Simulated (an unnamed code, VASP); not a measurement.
# HfN in two plane-wave programs, part 2 of 2

One calculation is typed for both programs; each brings its own data sets. How far apart do they land? The cell is taken from a series of runs on this material, whose earlier steps may have relaxed, scaled, displaced or heated it; both programs get it as it stands.

VASP 6.6.1 and the unnamed code.

So far: Starting point; the unnamed code: zone-centre phonons, LDA.

## (3) VASP: zone-centre phonons, LDA

Level of this step: LDA; plane waves and PAW (N, Hf_pv) (VASP).

The same cell, functional (in two slightly different forms), mesh and smearing now go to VASP, with its own data sets.

Lines of VASP's logs that name or quote its potential files are left out.

Input file INCAR:

```
SYSTEM = HfN
PREC = Accurate
ENCUT = 600
EDIFF = 1E-08
NELM = 120
ISMEAR = 1
SIGMA = 0.2
LREAL = .FALSE.
ALGO = Normal
GGA = CA
NBANDS = 13
LASPH = .TRUE.
LORBIT = 11
LWAVE = .FALSE.
LCHARG = .FALSE.
ISIF = 2
IBRION = 8
GGA_COMPAT = .FALSE.
KPAR = 2
```

Input file POSCAR:

```
HfN
1.0
   -0.0336859809      2.2230738548      2.2374781936
    2.2230738548     -0.0336859809      2.2374781936
    2.1893878739      2.1893878739      0.0000000000
N Hf
1 1
Direct
    0.5000000000      0.5000000000      0.5000000000
    0.0000000000      0.0000000000      0.0000000000
```

Input file KPOINTS:

```
Automatic mesh
0
Gamma
16 16 16
0 0 0
```

PAW data sets: N and Hf_pv (LDA family, release 64).

Command:

```sh
$ mpirun -np 2 vasp_std
```

Numbers of over 12 decimals in the logs are rounded to 6 here.

Log:

```text
[banner, memory and clock lines left out]
running    2 mpi-ranks, on    1 nodes
 distrk:  each k-point on    1 cores,    2 groups
 distr:  one band on    1 cores,    1 groups

 POSCAR found type information on POSCAR N Hf
 POSCAR found :  2 types and       2 ions
 LDA part: xc-table for (Slater(with rela. corr.)+CA(PZ))
 , standard interpolation
 POSCAR, INCAR and KPOINTS ok, starting setup
 FFT: planning ... GRIDC
 FFT: planning ... GRID_SOFT
 FFT: planning ... GRID
 WAVECAR not read
 entering main loop
       N       E                     dE             d eps       ncg     rms          rms(c)
DAV:   1     0.406816470792E+02    0.40682E+02   -0.86743E+03 16159   0.122E+03
DAV:   2    -0.247576900733E+02   -0.65439E+02   -0.61261E+02 20851   0.253E+02
DAV:   3    -0.268374628400E+02   -0.20798E+01   -0.20652E+01 19769   0.358E+01
DAV:   4    -0.268468465790E+02   -0.93837E-02   -0.93767E-02 17757   0.276E+00
DAV:   5    -0.268469130894E+02   -0.66510E-04   -0.66508E-04 19339   0.197E-01    0.545E+01
DAV:   6    -0.239953403967E+02    0.28516E+01   -0.94483E+00 17516   0.239E+01    0.459E+01
DAV:   7    -0.238953629017E+02    0.99977E-01   -0.47754E-01 18161   0.567E+00    0.277E+01
DAV:   8    -0.238666644732E+02    0.28698E-01   -0.98837E-02 19316   0.278E+00    0.527E+00
DAV:   9    -0.238618695378E+02    0.47949E-02   -0.17664E-02 18456   0.103E+00    0.193E+00
DAV:  10    -0.238616031851E+02    0.26635E-03   -0.14827E-03 19261   0.354E-01    0.308E-01
DAV:  11    -0.238615686157E+02    0.34569E-04   -0.11294E-04 18552   0.104E-01    0.170E-02
DAV:  12    -0.238615688271E+02   -0.21142E-06   -0.69438E-06 20049   0.242E-02    0.282E-03
DAV:  13    -0.238615688025E+02    0.24619E-07   -0.80417E-08 18733   0.280E-03    0.560E-03
DAV:  14    -0.238615688009E+02    0.16651E-08   -0.10058E-08 12112   0.930E-04
   1 F= -.23861569E+02 E0= -.23861575E+02  d E =0.171886E-04
 Linear response reoptimize wavefunctions to high precision
DAV:   1    -0.238615688005E+02    0.36357E-09   -0.11708E-09 13588   0.336E-04
DAV:   2    -0.238615688005E+02   -0.19782E-10   -0.15097E-10  8593   0.106E-04
 Linear response DOF=           4
 Linear response progress:
  Degree of freedom:   1/  4
       N       E                     dE             d eps       ncg     rms          rms(c)
RMM:   1    -0.230054400763E+00   -0.23005E+00    0.16515E-01 62360   0.299E+00
RMM:   2    -0.227982143993E+00    0.20723E-02   -0.38880E-03 45004   0.460E-01    0.671E-01
RMM:   3    -0.228876757321E+00   -0.89461E-03   -0.57687E-04 40358   0.150E-01    0.368E-01
RMM:   4    -0.230382038286E+00   -0.15053E-02   -0.46551E-04 40325   0.134E-01    0.488E-02
RMM:   5    -0.230342264449E+00    0.39774E-04   -0.13598E-05 48673   0.269E-02    0.189E-02
RMM:   6    -0.230307942973E+00    0.34321E-04   -0.79087E-07 49126   0.545E-03    0.126E-02
RMM:   7    -0.230299291907E+00    0.86511E-05   -0.10055E-07 49826   0.202E-03    0.570E-03
RMM:   8    -0.230299747023E+00   -0.45512E-06   -0.53945E-09 53933   0.371E-04    0.124E-03
RMM:   9    -0.230301166661E+00   -0.14196E-05   -0.13835E-09 51710   0.122E-04    0.114E-04
RMM:  10    -0.230301131945E+00    0.34717E-07    0.97919E-09 55941   0.222E-05    0.773E-05
RMM:  11    -0.230301099467E+00    0.32477E-07   -0.29006E-09 53111   0.647E-06    0.188E-05
RMM:  12    -0.230301109751E+00   -0.10284E-07   -0.63962E-09 46065   0.229E-06    0.385E-06
RMM:  13    -0.230301110128E+00   -0.37612E-09   -0.21691E-09 32262   0.134E-06    0.974E-07
 first order change of Fermi-energy   0.37940E-03
 force on displaced ion       1 direction 1 : -13.612  -0.075   0.000
 Linear response progress:
  Degree of freedom:   2/  4
       N       E                     dE             d eps       ncg     rms          rms(c)
RMM:   1    -0.229241985362E+00   -0.22924E+00    0.16712E-01 34881   0.297E+00
RMM:   2    -0.227590504701E+00    0.16515E-02   -0.37145E-03 25409   0.452E-01    0.628E-01
RMM:   3    -0.228478476537E+00   -0.88797E-03   -0.56832E-04 22690   0.148E-01    0.345E-01
RMM:   4    -0.229960861805E+00   -0.14824E-02   -0.46118E-04 22583   0.133E-01    0.474E-02
RMM:   5    -0.229922219981E+00    0.38642E-04   -0.13004E-05 27334   0.264E-02    0.179E-02
RMM:   6    -0.229889984116E+00    0.32236E-04   -0.66706E-07 27346   0.519E-03    0.116E-02
RMM:   7    -0.229881675496E+00    0.83086E-05   -0.83305E-08 27755   0.191E-03    0.541E-03
RMM:   8    -0.229882320570E+00   -0.64507E-06   -0.39712E-09 30005   0.361E-04    0.130E-03
RMM:   9    -0.229883523595E+00   -0.12030E-05    0.24337E-09 29369   0.111E-04    0.661E-05
RMM:  10    -0.229883632645E+00   -0.10905E-06    0.11751E-08 30171   0.216E-05    0.901E-05
RMM:  11    -0.229883593501E+00    0.39144E-07    0.52553E-09 29427   0.662E-06    0.786E-06
RMM:  12    -0.229883600858E+00   -0.73570E-08   -0.84547E-09 26222   0.250E-06    0.444E-06
 first order change of Fermi-energy   0.82041E-03
 force on displaced ion       1 direction 3 :  -0.000  -0.000 -12.574
 Linear response progress:
  Degree of freedom:   3/  4
       N       E                     dE             d eps       ncg     rms          rms(c)
RMM:   1    -0.206135917908E+00   -0.20614E+00    0.34900E+00 32846   0.113E+01
RMM:   2    -0.202301250433E+00    0.38347E-02   -0.26176E-02 43555   0.118E+00    0.667E-01
RMM:   3    -0.201789505626E+00    0.51174E-03   -0.66745E-04 52926   0.132E-01    0.352E-01
RMM:   4    -0.201309525862E+00    0.47998E-03   -0.73812E-05 58063   0.554E-02    0.153E-01
RMM:   5    -0.201052249632E+00    0.25728E-03   -0.14014E-05 61175   0.239E-02    0.164E-02
RMM:   6    -0.201067395722E+00   -0.15146E-04   -0.18480E-06 57415   0.102E-02    0.118E-02
RMM:   7    -0.201067965126E+00   -0.56940E-06    0.34901E-06 62703   0.217E-03    0.941E-03
RMM:   8    -0.201067797810E+00    0.16732E-06   -0.30494E-06 63891   0.659E-04    0.186E-03
RMM:   9    -0.201067709901E+00    0.87908E-07   -0.33356E-06 65553   0.244E-04    0.405E-04
RMM:  10    -0.201067845176E+00   -0.13527E-06   -0.22958E-06 65394   0.833E-05    0.694E-05
RMM:  11    -0.201067872370E+00   -0.27194E-07   -0.10926E-06 63991   0.355E-05    0.341E-05
RMM:  12    -0.201067879680E+00   -0.73106E-08   -0.58102E-07 62305   0.173E-05    0.229E-05
RMM:  13    -0.201067884626E+00   -0.49453E-08   -0.29624E-07 47888   0.892E-06    0.125E-05
RMM:  14    -0.201067886456E+00   -0.18306E-08   -0.15742E-07 44054   0.539E-06    0.680E-06
RMM:  15    -0.201067887963E+00   -0.15064E-08   -0.83964E-08 41801   0.360E-06    0.745E-07
 first order change of Fermi-energy  -0.18229E-03
 force on displaced ion       2 direction 1 : -13.612  -0.075   0.000
 Linear response progress:
  Degree of freedom:   4/  4
       N       E                     dE             d eps       ncg     rms          rms(c)
RMM:   1    -0.206296386642E+00   -0.20630E+00    0.34536E+00 18914   0.112E+01
RMM:   2    -0.202991982802E+00    0.33044E-02   -0.25762E-02 24689   0.117E+00    0.627E-01
RMM:   3    -0.202515099529E+00    0.47688E-03   -0.63947E-04 29534   0.128E-01    0.330E-01
RMM:   4    -0.202063235314E+00    0.45186E-03   -0.68177E-05 32359   0.521E-02    0.146E-01
RMM:   5    -0.201809705352E+00    0.25353E-03   -0.12696E-05 33829   0.229E-02    0.152E-02
RMM:   6    -0.201823158677E+00   -0.13453E-04   -0.18444E-06 32062   0.946E-03    0.106E-02
RMM:   7    -0.201824013354E+00   -0.85468E-06    0.19373E-06 34764   0.205E-03    0.841E-03
RMM:   8    -0.201823630118E+00    0.38324E-06   -0.60612E-07 35541   0.614E-04    0.227E-03
RMM:   9    -0.201823422609E+00    0.20751E-06   -0.11013E-06 36493   0.233E-04    0.329E-04
RMM:  10    -0.201823512493E+00   -0.89885E-07   -0.14868E-06 36261   0.786E-05    0.100E-04
RMM:  11    -0.201823546818E+00   -0.34324E-07   -0.58296E-07 35688   0.336E-05    0.133E-05
RMM:  12    -0.201823550528E+00   -0.37107E-08   -0.36775E-07 34035   0.163E-05    0.169E-05
RMM:  13    -0.201823554930E+00   -0.44016E-08   -0.17519E-07 26233   0.844E-06    0.981E-06
RMM:  14    -0.201823555452E+00   -0.52221E-09   -0.10654E-07 23181   0.506E-06    0.977E-06
RMM:  15    -0.201823556635E+00   -0.11827E-08   -0.55953E-08 22393   0.345E-06    0.699E-07
 first order change of Fermi-energy  -0.70715E-03
 force on displaced ion       2 direction 3 :   0.000   0.000 -12.574
 Linear response finished
```

From OUTCAR (step 3):

```text
ion  position               nearest neighbor table
   1  0.500  0.500  0.500-   2 2.22   2 2.22   2 2.22   2 2.22   2 2.24   2 2.24
   2  0.000  0.000  0.000-   1 2.22   1 2.22   1 2.22   1 2.22   1 2.24   1 2.24

  LATTYP: Found a body centered orthorhombic cell.
 ALAT       =     3.0962620246
 B/A-ratio  =     1.0307720540
 C/A-ratio  =     1.4452770314

 Subroutine GETGRP returns: Found  8 space group operations
 (whereof  8 operations were pure point group operations)

The static configuration has the point symmetry D_2h.

 Found    621 irreducible k-points:

   k-points           NKPTS =    621   k-points in BZ     NKDIM =    621   number of bands    NBANDS=     13

   dimension x,y,z NGX =    28 NGY =   28 NGZ =   28
   dimension x,y,z NGXF=    56 NGYF=   56 NGZF=   56

   ENCUT  =  600.0 eV  44.10 Ry    6.64 a.u.   6.30  6.30  6.18*2*pi/ulx,y,z

   NELECT =      15.0000    total number of electrons

 k-points in reciprocal lattice and weights: Automatic mesh
   0.00000000  0.00000000  0.00000000       0.000
   0.06250000 -0.00000000  0.00000000       0.001
   0.12500000 -0.00000000  0.00000000       0.001
   0.18750000  0.00000000  0.00000000       0.001
   0.25000000 -0.00000000  0.00000000       0.001
   0.31250000 -0.00000000  0.00000000       0.001
   0.37500000  0.00000000  0.00000000       0.001
   0.43750000 -0.00000000  0.00000000       0.001
   0.50000000 -0.00000000  0.00000000       0.000
[...]
0.25000000  0.25000000  0.50000000       0.000
  -0.25000000  0.25000000  0.50000000       0.000

 average (electrostatic) potential at core
       1 -60.9533       2 -34.4253

  Total        0.3741656      0.3741656     -0.1801645      0.5591029      0.0000000      0.0000000
  in kB       27.1130035     27.1130035    -13.0551795     40.5140322      0.0000000      0.0000000
  external PRESSURE =      13.7236091 kB  Pullay stress =       0.0000000 kB

  energy-cutoff  :      600.00
  volume of cell :       22.11
      direct lattice vectors                 reciprocal lattice vectors
    -0.033685981  2.223073855  2.237478194    -0.221556584  0.221556584  0.223465865
     2.223073855 -0.033685981  2.237478194     0.221556584 -0.221556584  0.223465865
     2.189387874  2.189387874  0.000000000     0.228374335  0.228374335 -0.223465865

 POSITION                                       TOTAL-FORCE (eV/Angst)
 -----------------------------------------------------------------------------------
      2.18939      2.18939      2.23748        -0.000000     -0.000000      0.000000
      0.00000      0.00000      0.00000         0.000000      0.000000     -0.000000
 -----------------------------------------------------------------------------------
    total drift:                                0.000000      0.000000      0.000000

 Eigenvectors and eigenvalues of the dynamical matrix
 ----------------------------------------------------

   1 f  =   16.051515 THz   100.854645 2PiTHz  535.420917 cm-1    66.383703 meV
             X         Y         Z           dx          dy          dz
      2.189388  2.189388  2.237478     0.680905    0.680905    0.000000
      0.000000  0.000000  0.000000    -0.190704   -0.190704    0.000000

   2 f  =   15.963413 THz   100.301084 2PiTHz  532.482152 cm-1    66.019343 meV
             X         Y         Z           dx          dy          dz
      2.189388  2.189388  2.237478    -0.680905    0.680905    0.000000
      0.000000  0.000000  0.000000     0.190705   -0.190705    0.000000

   3 f  =   15.385441 THz    96.669579 2PiTHz  513.203082 cm-1    63.629044 meV
             X         Y         Z           dx          dy          dz
      2.189388  2.189388  2.237478     0.000000    0.000000    0.962947
      0.000000  0.000000  0.000000     0.000000    0.000000   -0.269690

   4 f/i=    0.000005 THz     0.000032 2PiTHz    0.000168 cm-1     0.000021 meV
             X         Y         Z           dx          dy          dz
      2.189388  2.189388  2.237478     0.190707    0.190700    0.000000
      0.000000  0.000000  0.000000     0.680916    0.680894    0.000000

   5 f/i=    0.000036 THz     0.000226 2PiTHz    0.001199 cm-1     0.000149 meV
             X         Y         Z           dx          dy          dz
      2.189388  2.189388  2.237478     0.190702   -0.190708    0.000000
      0.000000  0.000000  0.000000     0.680894   -0.680916    0.000000

   6 f/i=    0.000094 THz     0.000591 2PiTHz    0.003136 cm-1     0.000389 meV
             X         Y         Z           dx          dy          dz
      2.189388  2.189388  2.237478     0.000000    0.000000   -0.269690
      0.000000  0.000000  0.000000     0.000000    0.000000   -0.962947

 ELASTIC MODULI CONTR FROM IONIC RELAXATION (kBar)
 Direction    XX          YY          ZZ          XY          YZ          ZX
 --------------------------------------------------------------------------------
 XX           0.0000      0.0000      0.0000      0.0000      0.0000      0.0000
 YY           0.0000      0.0000      0.0000      0.0000      0.0000      0.0000
 ZZ           0.0000      0.0000      0.0000      0.0000      0.0000      0.0000
 XY           0.0000      0.0000      0.0000      0.0000      0.0000      0.0000
 YZ           0.0000      0.0000      0.0000      0.0000      0.0000      0.0000
 ZX           0.0000      0.0000      0.0000      0.0000      0.0000      0.0000
 --------------------------------------------------------------------------------
```

Harder data sets than Hf_pv exist (the GW ones), and pressures, volumes and forces can shift noticeably with them.

## (4) Differences

Known differences besides the potentials themselves: the two LDA forms differ slightly; the data sets hold 31 valence electrons in the unnamed code (on its PAW soft_1 files) and 15 in VASP; the cutoff is 420 eV in the unnamed code and 600 eV in VASP; VASP's log shows a relativistic correction to its local exchange, the unnamed code's none. Total energies have different zeros and are not compared.

Compared:

| quantity | unnamed code | VASP | difference |
| --- | --- | --- | --- |
| optical mode 1 (cm⁻¹) | 507.8 | 513.2 | -1.06 % |
| optical mode 2 (cm⁻¹) | 528.1 | 532.5 | -0.81 % |
| optical mode 3 (cm⁻¹) | 531.9 | 535.4 | -0.66 % |

Modes are paired by rising frequency, not by their patterns, so a pair may set unlike modes beside each other; they are those without the splitting of longitudinal modes.

## (5) Results

```yaml
r_m_s_difference_of_the_optical_zone_centre_modes_each_program_s_sorted_by_frequency_zone_centre_phonons_lda: 4.5 cm⁻¹
difference_in_optical_mode_1_zone_centre_phonons_lda: -1.1 %
```

What this shows: The r.m.s. difference of the optical zone-centre modes, each program's sorted by frequency is 4.5 cm⁻¹ (zone-centre phonons, LDA). The data sets hold unlike numbers of valence electrons (31 in the unnamed code and 15 in VASP), so part of the differences may come from the potentials. Among the rows given in per cent, the largest difference of the zone-centre phonons, LDA pair is in optical mode 1, -1.1 %. How closely two codes agree says nothing of how well the functional describes the real material.

[Lines on the potential files, build, host, timing and source positions are cut from VASP's logs without a mark.]

[Logs are printed without paths, hosts, clocks, repeated set-up lines and the standing remarks that a program may print on its own settings, such as how far it seeks lower states.]

[Hosts, paths, dates, database ids (printed as entryN), source tags and the programs' standing remarks are cut or masked in the printed files.]

[VASP runs that did not converge can be left out without a line of their own.]
